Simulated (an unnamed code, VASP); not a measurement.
# Cross-check of AgBr between VASP and the unnamed code, part 3 of 3

Wanted: the spread between two codes on one cell, functional and k mesh.  The cell is taken from a series of runs on this material, whose earlier steps may have relaxed or scaled it; both programs get it as it stands.

VASP 6.6.1 and the unnamed code.

So far: Starting point; the unnamed code: dielectric response, PBEsol; VASP: dielectric response, PBEsol.

### 4. Side by side

Known differences besides the PAW data sets themselves: fixed occupations in the unnamed code, narrow Gaussian smearing in VASP; VASP's response is taken on the typed mesh, the unnamed code refines its own for the field response alone; the data sets hold 26 valence electrons in the unnamed code (NC files) and 18 in VASP; the cutoff is 1115.67 eV in the unnamed code and 400 eV in VASP; VASP leaves aspherical gradient terms in its spheres out (LASPH is not set), the unnamed code keeps them. Total energies have different zeros and are not compared.

The two programs side by side:

```csv
quantity,unnamed code,VASP,difference
ε∞ xx,6.29,6.38,-1.38 %
ε∞ yy,6.29,6.38,-1.38 %
ε∞ zz,6.29,6.38,-1.38 %
```

### 5. Looking for the cause

How far does this hang on the set-up? Further runs change one program's set-up at a time, as the table lists.

| run | difference in ε∞ xx (%) |
| --- | --- |
| as above | -1.4 |
| VASP with the data sets Ag_sv_GW and Br_GW and a cutoff of 570 eV | -2.4 |

### 6. The unnamed code: single point, PBEsol

With cell and atoms fixed, the geometry can't cause a difference; cores, projectors, grids and the points listed under the comparison can.

The cell is taken from a series of runs on this material, whose earlier steps may have relaxed or scaled it; both programs get it as it stands.

Contents of input.yaml:

```yaml
crystal:
  lattice:
    - [0.0, 2.87015, 2.87015]
    - [2.87015, 0.0, 2.87015]
    - [2.87015, 2.87015, 0.0]
  atoms:
    - { symbol: Ag, position: [0.0, 0.0, 0.0] }
    - { symbol: Br, position: [0.5, 0.5, 0.5] }
kpoints:
  mp_grid: { grid: [7, 7, 7] }
  band_path:
    path:
      - [[0.0, 0.0, 0.0], [0.5, 0.0, 0.5], [0.5, 0.25, 0.75], [0.375, 0.375, 0.75], [0.0, 0.0, 0.0], [0.5, 0.5, 0.5], [0.625, 0.25, 0.625], [0.5, 0.25, 0.75], [0.5, 0.5, 0.5], [0.375, 0.375, 0.75]]
      - [[0.625, 0.25, 0.625], [0.5, 0.0, 0.5]]
    npoints: 6
scf:
  occupations: { method: fixed }
  n_extra_bands: 6
hamiltonian:
  xc: pbesol
  pseudopotentials: { kind: nc }
output:
  optics:
    e_range: [0, 14]
    de: 0.025
    sigma: 0.1
    nscf_kmesh: { grid: [10, 10, 10] }
    kdotp_interpolation: "on"
    bands: { spectra_wanted_up_to: 14 }
  write_bands: true
```

Command:

```bash
> dft run input.yaml --threads 4 --pin off --max-ram 8192MiB --backend cpu --events-out ev --progress --plain --runs-dir out
```

Numbers of over 12 decimals in the logs are rounded to 6 here.

Log:

```text
[...]
Crystal: 2 atoms, lattice volume = 47.287 Å³
Basis set: ecut = 1115.666836 eV, 4015 PW (Γ)
Bands: 19, of which v1, the nominal top of the filled ones, is band 13 counted from 1 (12 counted from 0)
Symmetry: 48 space group operations
[...]
k-points: 20 of 343
[...]
--- Band table (eV; the first three rows and the last of 20) ---
  k-point 0: bands = [... 9 lower, 5.3009, 6.1724, 6.1724, 6.1724, 8.6224, 17.9447, 17.9447, 17.9447, ... 2 higher]
  k-point 1: bands = [... 9 lower, 5.3576, 5.7816, 6.7432, 6.7432, 9.6950, 16.3326, 17.4056, 17.4056, ... 2 higher]
  k-point 2: bands = [... 9 lower, 5.4892, 5.8122, 7.5259, 7.5259, 11.1664, 14.8820, 15.8836, 15.8836, ... 2 higher]
  k-point 19: bands = [... 9 lower, 5.6744, 5.8956, 6.0088, 6.8025, 11.7190, 14.6773, 15.8375, 16.1119, ... 2 higher]
[key lines of the parts left out:]
SCF converged after 7 iterations
Free energy (F): -4643.166452 eV
Fermi energy:    8.045261 eV
```

The job ended after 6.9 s (4 threads of Intel Xeon 6975P-C (Granite Rapids), shared host; peak memory 0.85 GiB).

### 7. VASP: single point, PBEsol

The same cell, functional and mesh now go to VASP, with its own data sets and cutoff.

Contents of INCAR:

```
SYSTEM = AgBr
PREC = Accurate
ENCUT = 400
EDIFF = 1E-06
NELM = 100
ISMEAR = 0
SIGMA = 0.01
LREAL = .FALSE.
ALGO = Normal
GGA = PS
NBANDS = 15
LORBIT = 11
LWAVE = .FALSE.
LCHARG = .FALSE.
KPAR = 2
ISIF = 2
```

Contents of POSCAR:

```
AgBr
1.0
    0.0000000000      2.8701500000      2.8701500000
    2.8701500000      0.0000000000      2.8701500000
    2.8701500000      2.8701500000      0.0000000000
Ag Br
1 1
Direct
    0.0000000000      0.0000000000      0.0000000000
    0.5000000000      0.5000000000      0.5000000000
```

Contents of KPOINTS:

```
Automatic mesh
0
Gamma
7 7 7
0 0 0
```

PAW data sets: Ag and Br (PBE family, release 64).

Command:

```bash
> mpirun -np 2 vasp_std
```

Log:

```text
[banner, memory and clock lines left out]
running    2 mpi-ranks, on    1 nodes
[...]
[... a notice as in an earlier step ...]

 LDA part: xc-table for (Slater+PW92), standard interpolation
 POSCAR, INCAR and KPOINTS ok, starting setup
[...]
entering main loop
       N       E                     dE             d eps       ncg     rms          rms(c)
DAV:   1     0.828911998222E+02    0.82891E+02   -0.72693E+03   616   0.854E+02
DAV:   2    -0.295335099596E+01   -0.85845E+02   -0.80750E+02   740   0.200E+02
DAV:   3    -0.580288870649E+01   -0.28495E+01   -0.28449E+01   705   0.382E+01
DAV:   4    -0.581807446909E+01   -0.15186E-01   -0.15185E-01   775   0.302E+00
[...]
DAV:  10    -0.568868025646E+01   -0.67341E-05   -0.24005E-05   726   0.694E-02    0.183E-02
DAV:  11    -0.568868319153E+01   -0.29351E-05   -0.65218E-06   733   0.209E-02    0.607E-03
DAV:  12    -0.568868284630E+01    0.34522E-06   -0.62091E-07   447   0.789E-03
   1 F= -.56886828E+01 E0= -.56886828E+01  d E =-.701293E-33
```

From OUTCAR (step 7):

```text
  Total       -0.5480477     -0.5480477     -0.5480477      0.0000000      0.0000000     -0.0000000
  in kB      -18.5688572    -18.5688572    -18.5688572      0.0000000      0.0000000     -0.0000000
  external PRESSURE =     -18.5688572 kB  Pullay stress =       0.0000000 kB

 POSITION                                       TOTAL-FORCE (eV/Angst)
 -----------------------------------------------------------------------------------
      0.00000      0.00000      0.00000         0.000000      0.000000      0.000000
      2.87015      2.87015      2.87015        -0.000000     -0.000000     -0.000000
 -----------------------------------------------------------------------------------
    total drift:                                0.000000      0.000000      0.000000

  FREE ENERGIE OF THE ION-ELECTRON SYSTEM (eV)
  ---------------------------------------------------
  free  energy   TOTEN  =        -5.6886828463 eV

  energy  without entropy=       -5.6886828463  energy(sigma->0) =       -5.68868285

[... 1 part as in an earlier step ...]

[... 2 further parts left out ...]
[key lines of the parts left out:]
E-fermi :   3.5084
```

The run ends at a pressure of -1.86 GPa.

### 8. Comparison

Compared:

| quantity | unnamed code | VASP | difference |
| --- | --- | --- | --- |
| gap on the k mesh (eV) | 0.577 | 0.576 | +0.001 |

### 9. Summary of results

```yaml
difference_in_eps_infinity_xx_dielectric_response_pbesol: -1.4 %
difference_in_gap_on_the_k_mesh_single_point_pbesol: 9.6e-4 eV
```

What this shows: The difference in ε∞ xx is -1.4 % (dielectric response, PBEsol), within the 5 % picked in this series as the mark of a large difference. For dielectric response, PBEsol: no further run halves the difference in ε∞ xx. 1 further run on this material is not shown. How closely two codes agree says nothing of how well the functional describes the real material.

[Lines on the potential files, build, host, timing and source positions are cut from VASP's logs without a mark.]

[Logs are printed without paths, hosts, clocks, repeated set-up lines and the standing remarks that a program may print on its own settings, such as how far it seeks lower states.]

[Hosts, paths, dates, database ids (printed as entryN), source tags and the programs' standing remarks are cut or masked in the printed files.]
